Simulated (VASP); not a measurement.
# BaTe (Fm-3m) in VASP: single point with HSE06

Aim: the single point of BaTe with HSE06.

All numbers are computed with VASP 6.6.1; they aren't measurements. Logs are shortened: lines on timing, memory, paths and dates and some standing lists are left out, and cuts for length are marked.

## (1) The cell of the first run

It takes space group Fm-3m (No. 225, cubic). Conventional cell: a = 6.940 Å, b = 6.940 Å, c = 6.940 Å, α = 90.00°, β = 90.00°, γ = 90.00°. Ba (site symmetry m-3m) has 6 Te at 3.47 Å within 4.6 Å. Within 4.6 Å of Te (site symmetry m-3m) lie 6 Ba at 3.47 Å.

## (2) Single point, HSE06

File POSCAR:

```
BaTe
1.0
    0.0000000000      3.4702134242      3.4702134242
    3.4702134242      0.0000000000      3.4702134242
    3.4702134242      3.4702134242      0.0000000000
Ba Te
1 1
Direct
    0.0000000000      0.0000000000      0.0000000000
    0.5000000000      0.5000000000      0.5000000000
```

File INCAR.step1:

```
ALGO     = Normal         # electronic algorithm
EDIFF    = 1E-5           # SCF threshold, eV
ENCUT    = 520            # plane-wave cutoff, eV
GGA      = PE             # functional
ISIF     = 2              # what is computed and relaxed
ISMEAR   = -1             # smearing method
LASPH    = T              # aspherical terms in the spheres
LCHARG   = F              # write CHGCAR
LREAL    = F              # projectors in reciprocal space
LUSENCCL = F            
LWAVE    = T              # write WAVECAR
NBANDS   = 15             # bands
NELM     = 100            # most SCF steps
PREC     = Accurate       # precision mode
SIGMA    = 0.01           # smearing width, eV
```

File INCAR.step2:

```
ALGO     = Normal         # electronic algorithm
EDIFF    = 1E-6           # SCF threshold, eV
ENCUT    = 520            # plane-wave cutoff, eV
GGA      = PE             # functional
HFSCREEN = 0.2079         # screening, 1/A
ISIF     = 2              # what is computed and relaxed
ISMEAR   = -1             # smearing method
ISTART   = 1            
LASPH    = T              # aspherical terms in the spheres
LCHARG   = F              # write CHGCAR
LHFCALC  = T              # exact exchange
LREAL    = F              # projectors in reciprocal space
LUSENCCL = F            
LWAVE    = F              # write WAVECAR
NBANDS   = 15             # bands
NELM     = 100            # most SCF steps
PREC     = Accurate       # precision mode
PRECFOCK = Normal       
SIGMA    = 0.01           # smearing width, eV
```

File KPOINTS:

```
k-points
0
Gamma
  5 5 5
```

Potentials or basis: VASP PAW PBE potentials, release 64 (Ba_sv, Te).

Launch:

```
cat potpaw_PBE.64/Ba_sv/POTCAR potpaw_PBE.64/Te/POTCAR > POTCAR
cp INCAR.step1 INCAR
mpirun -np 1 vasp_std > vasp.out
cp INCAR.step2 INCAR
mpirun -np 1 vasp_std > vasp.out
```

OUTCAR:

```text
EDIFF = 1E-6
   ENCUT = 520
   GGA = PE
   HFSCREEN = 0.2079
   ISIF = 2
   ISMEAR = -1
   ISTART = 1
   LASPH = T
   LHFCALC = T
   LREAL = F
   NELM = 100
   PREC = Accurate
   PRECFOCK = Normal

 ion  position               nearest neighbor table
   1  0.000  0.000  0.000-   2 3.47   2 3.47   2 3.47   2 3.47   2 3.47   2 3.47
   2  0.500  0.500  0.500-   1 3.47   1 3.47   1 3.47   1 3.47   1 3.47   1 3.47

  LATTYP: Found a face centered cubic cell.
 ALAT       =     6.9404268484

  Lattice vectors:

 A1 = (   0.0000000000,   3.4702134242,   3.4702134242)
 A2 = (   3.4702134242,   0.0000000000,   3.4702134242)
 A3 = (   3.4702134242,   3.4702134242,   0.0000000000)

Analysis of symmetry for initial positions (statically):
=====================================================================
 Subroutine PRICEL returns:
 Original cell was already a primitive cell.

 Routine SETGRP: Setting up the symmetry group for a
 face centered cubic supercell.

 Subroutine GETGRP returns: Found 48 space group operations
 (whereof 48 operations were pure point group operations)
 out of a pool of 48 trial point group operations.

The static configuration has the point symmetry O_h .

Analysis of symmetry for dynamics (positions and initial velocities):
=====================================================================
 Subroutine PRICEL returns:
 Original cell was already a primitive cell.

 Routine SETGRP: Setting up the symmetry group for a
 face centered cubic supercell.

 Subroutine GETGRP returns: Found 48 space group operations
 (whereof 48 operations were pure point group operations)
 out of a pool of 48 trial point group operations.

The dynamic configuration has the point symmetry O_h .

 Subroutine INISYM returns: Found 48 space group operations
 (whereof 48 operations are pure point group operations),
 and found     1 'primitive' translations

----------------------------------------------------------------------------------------

                                     Primitive cell

  volume of cell :      83.5793

  direct lattice vectors                    reciprocal lattice vectors
     0.000000000  3.470213424  3.470213424    -0.144083357  0.144083357  0.144083357
     3.470213424  0.000000000  3.470213424     0.144083357 -0.144083357  0.144083357
     3.470213424  3.470213424  0.000000000     0.144083357  0.144083357 -0.144083357

  length of vectors
     4.907622889  4.907622889  4.907622889     0.249559695  0.249559695  0.249559695

  position of ions in fractional coordinates (direct lattice)
     0.000000000  0.000000000  0.000000000
     0.500000000  0.500000000  0.500000000

  ion indices of the primitive-cell ions
   primitive index   ion index
                 1           1
                 2           2

----------------------------------------------------------------------------------------

 KPOINTS: k-points

Automatic generation of k-mesh.
 Grid dimensions read from file:
 generate k-points for:    5    5    5

 Generating k-lattice:

  Cartesian coordinates                     Fractional coordinates (reciprocal lattice)
    -0.028816671  0.028816671  0.028816671     0.200000000  0.000000000  0.000000000
     0.028816671 -0.028816671  0.028816671     0.000000000  0.200000000  0.000000000
     0.028816671  0.028816671 -0.028816671     0.000000000  0.000000000  0.200000000

  Length of vectors
     0.049911939  0.049911939  0.049911939

  Shift w.r.t. Gamma in fractional coordinates (k-lattice)
     0.000000000  0.000000000  0.000000000

 Subroutine IBZKPT returns following result:
 ===========================================

 Found     10 irreducible k-points:

 Following reciprocal coordinates:
            Coordinates               Weight
  0.000000  0.000000  0.000000      1.000000
  0.200000  0.000000  0.000000      8.000000
  0.400000  0.000000  0.000000      8.000000
  0.200000  0.200000  0.000000      6.000000
  0.400000  0.200000  0.000000     24.000000
 -0.400000  0.200000  0.000000     24.000000
 -0.200000  0.200000  0.000000     12.000000
  0.400000  0.400000  0.000000      6.000000
 -0.400000  0.400000  0.000000     12.000000
 -0.400000  0.400000  0.200000     24.000000
   k-points           NKPTS =     10   k-points in BZ     NKDIM =    125   number of bands    NBANDS=     15
   number of dos      NEDOS =    301   number of ions     NIONS =      2
   total plane-waves  NPLWV =  46656
   dimension x,y,z NGX =    36 NGY =   36 NGZ =   36
   dimension x,y,z NGXF=    72 NGYF=   72 NGZF=   72
   ions per type =               1   1
   NGX,Y,Z   is equivalent  to a cutoff of  12.20, 12.20, 12.20 a.u.
   NGXF,Y,Z  is equivalent  to a cutoff of  24.39, 24.39, 24.39 a.u.
 SYSTEM =  unknown system
   PREC   = accura    normal or accurate (medium, high low for compatibility)
   ISTART =      1    job   : 0-new  1-cont  2-samecut
   ICHARG =      0    charge: 1-file 2-atom 10-const
   ISPIN  =      1    spin polarized calculation?
   LNONCOLLINEAR =      F non collinear calculations
   LSORBIT =      F    spin-orbit coupling
   LASPH  =      T    aspherical Exc in radial PAW
   ENCUT  =  520.0 eV  38.22 Ry    6.18 a.u.   9.12  9.12  9.12*2*pi/ulx,y,z
   NELM   =    100;   NELMIN=  2; NELMDL=  0     # of ELM steps
   EDIFF  = 0.1E-05   stopping-criterion for ELM
   LREAL  =      F    real-space projection
   EDIFFG = 0.1E-04   stopping-criterion for IOM
   NSW    =      0    number of steps for IOM
   IBRION =     -1    ionic relax: 0-MD 1-quasi-New 2-CG
   NFREE  =      0    steps in history (QN), initial steepest desc. (CG)
   ISIF   =      2    stress and relaxation
   ISYM   =      3    0-nonsym 1-usesym 2-fastsym
   POTIM  = 0.5000    time-step for ionic-motion
   TEBEG  =    0.0;   TEEND  =   0.0 temperature during run
   PSTRESS=    0.0 pullay stress
   NELECT =      16.0000    total number of electrons
   NUPDOWN=      -1.0000    fix difference up-down
   EMIN   =  10.00;   EMAX   =-10.00  energy-range for DOS
   EFERMI =   0.00;   METHOD = LEGACY
   ISMEAR =    -1;   SIGMA  =   0.01  broadening in eV -4-tet -1-fermi 0-gaus
   EFERMI_NEDOS =   21; number of points for ismear=-14 and -15
   IALGO  =     38    algorithm
   IMIX   =      1    mixing-type and parameters
     AMIX     =   0.40;   BMIX     =  1.00
     AMIX_MAG =   1.60;   BMIX_MAG =  1.00
  volume/ion in A,a.u.               =      41.79       282.01
  Fermi-wavevector in a.u.,A,eV,Ry     =   0.943515  1.782984 12.112177  0.890220
  Thomas-Fermi vector in A             =   2.071229
   LORBIT       =      0    0 simple, 1 ext, 2 COOP (PROOUT), +10 PAW based schemes
   GGA     = PE    functional components
   LHFCALC =     T    Hartree Fock is set to
   PRECFOCK=normal    Normal, Fast or Accurate (Low or Medium for compatibility)
   ENCUT4O =  -1.0   cutoff for four orbital integrals eV
   NKREDX  =     1    reduce k-point grid by
   NKREDY  =     1    reduce k-point grid by
   NKREDZ  =     1    reduce k-point grid by
   AEXX    =    0.2500 exact exchange contribution
   HFSCREEN=    0.2079 screening length (either q_TF or 0.3 A-1)
   HFSCREENC=   0.2079 screening length for correlation (either q_TF or 0.3 A-1)
   ENCUTFOCK=  -1.0 apply spherical cutoff to Coloumb kernel
   IVDW    =     0    specifies the selected vdW correction
   LEPSILON=     F    determine dielectric tensor
   LRPA    =     F    only Hartree local field effects (RPA)
 non-spin polarized calculation
  energy-cutoff  :      520.00
  volume of cell :       83.58
 maximum number of plane-waves:      2263
  NGX = 28; NGY = 28; NGZ = 28

 number of electron      16.0000000 magnetization

 Free energy of the ion-electron system (eV)
  ---------------------------------------------------
  ext. energy  EPLUGINS =         0.00000000
  ---------------------------------------------------
  free energy    TOTEN  =        -9.78271161 eV

  energy without entropy =       -9.78271161  energy(sigma->0) =       -9.78271161

 E-fermi :   2.2087     XC(G=0):  -6.9978

 val. band max:        1.9244509335   @ k =   0.0000   0.0000   0.0000
 cond. band min:       4.2030632011   @ k =   0.4000   0.4000   0.0000
 fundamental gap:      2.2786122676
 Fermi energy:         2.2086863935

 k-point     1 :       0.0000    0.0000    0.0000
  band No.  band energies     occupation
      1     -26.9278      2.00000
      2     -11.0302      2.00000
      3     -11.0302      2.00000
      4     -11.0302      2.00000
      5      -8.5360      2.00000
      6       1.9245      2.00000
      7       1.9245      2.00000
      8       1.9245      2.00000
      9       5.6797      0.00000
     10       5.6797      0.00000
     11       5.6797      0.00000
     12       5.6827      0.00000
     13       6.3337      0.00000
     14       6.3337      0.00000
     15       9.7720      0.00000

 k-point     2 :       0.2000    0.0000    0.0000
  band No.  band energies     occupation
      1     -26.9218      2.00000
      2     -11.2542      2.00000
      3     -11.0331      2.00000
      4     -11.0331      2.00000
      5      -8.1863      2.00000
      6       0.8132      2.00000
      7       1.3854      2.00000
      8       1.3854      2.00000
      9       5.7494      0.00000
     10       6.2030      0.00000
     11       6.2030      0.00000
     12       7.1851      0.00000
     13       7.4790      0.00000
     14       7.4790      0.00000
     15      11.0088      0.00000
[... 113 lines left out ...]
      3     -11.2501      2.00000
      4     -11.1101      2.00000
      5      -8.0984      2.00000
      6       0.7063      2.00000
      7       0.7824      2.00000
      8       1.1863      2.00000
      9       4.8888      0.00000
     10       8.1892      0.00000
     11       8.2491      0.00000
     12       8.2916      0.00000
     13       8.4264      0.00000
     14       8.5986      0.00000
     15      10.9213      0.00000

 k-point    10 :      -0.4000    0.4000    0.2000
  band No.  band energies     occupation
      1     -26.9059      2.00000
      2     -11.3455      2.00000
      3     -11.1768      2.00000
      4     -11.1238      2.00000
      5      -7.9628      2.00000
      6       0.2899      2.00000
      7       0.8219      2.00000
      8       1.0245      2.00000
      9       5.7142      0.00000
     10       7.1073      0.00000
     11       7.6299      0.00000
     12       8.6028      0.00000
     13       8.7889      0.00000
     14       9.9613      0.00000
     15      11.1586      0.00000

------------------------ aborting loop because EDIFF is reached ----------------------------------------

  FORCE on cell =-STRESS in cart. coord.  units (eV):
  Direction    XX          YY          ZZ          XY          YZ          ZX
  --------------------------------------------------------------------------------------
  -------------------------------------------------------------------------------------
  Total        0.9087149      0.9087149      0.9087149      0.0000000     -0.0000000      0.0000000
  in kB       17.4196606     17.4196606     17.4196606      0.0000000     -0.0000000      0.0000000
  external PRESSURE =      17.4196606 kB  Pullay stress =       0.0000000 kB

 VOLUME and BASIS-vectors are now :
 -----------------------------------------------------------------------------
  energy-cutoff  :      520.00
  volume of cell :       83.58
      direct lattice vectors                 reciprocal lattice vectors
     0.000000000  3.470213424  3.470213424    -0.144083357  0.144083357  0.144083357
     3.470213424  0.000000000  3.470213424     0.144083357 -0.144083357  0.144083357
     3.470213424  3.470213424  0.000000000     0.144083357  0.144083357 -0.144083357

 POSITION                                       TOTAL-FORCE (eV/Angst)
 -----------------------------------------------------------------------------------
      0.00000      0.00000      0.00000         0.000000      0.000000     -0.000000
      3.47021      3.47021      3.47021         0.000000     -0.000000      0.000000
 -----------------------------------------------------------------------------------
    total drift:                               -0.000000     -0.000000     -0.000000

  FREE ENERGIE OF THE ION-ELECTRON SYSTEM (eV)
  ---------------------------------------------------
  free  energy   TOTEN  =        -9.7827116059 eV

  energy  without entropy=       -9.7827116059  energy(sigma->0) =       -9.78271161
```

It took 17 min on 1 × NVIDIA H100 80GB with 1 thread of AMD EPYC 7R13 (Zen 3), shared host; peak memory 1.3 GiB.

What came out:

* Free energy: -9.7827 eV
* Pressure: 1.7 GPa
* Band gap on the k mesh: 2.28 eV (least direct gap 2.70 eV)

Caveat: the PAW data sets were made with another functional, which shifts forces and pressure a little; spin-orbit coupling is left out, which moves the levels of the heavy elements; an odd mesh through Γ misses points on the zone boundary, where band edges can lie.
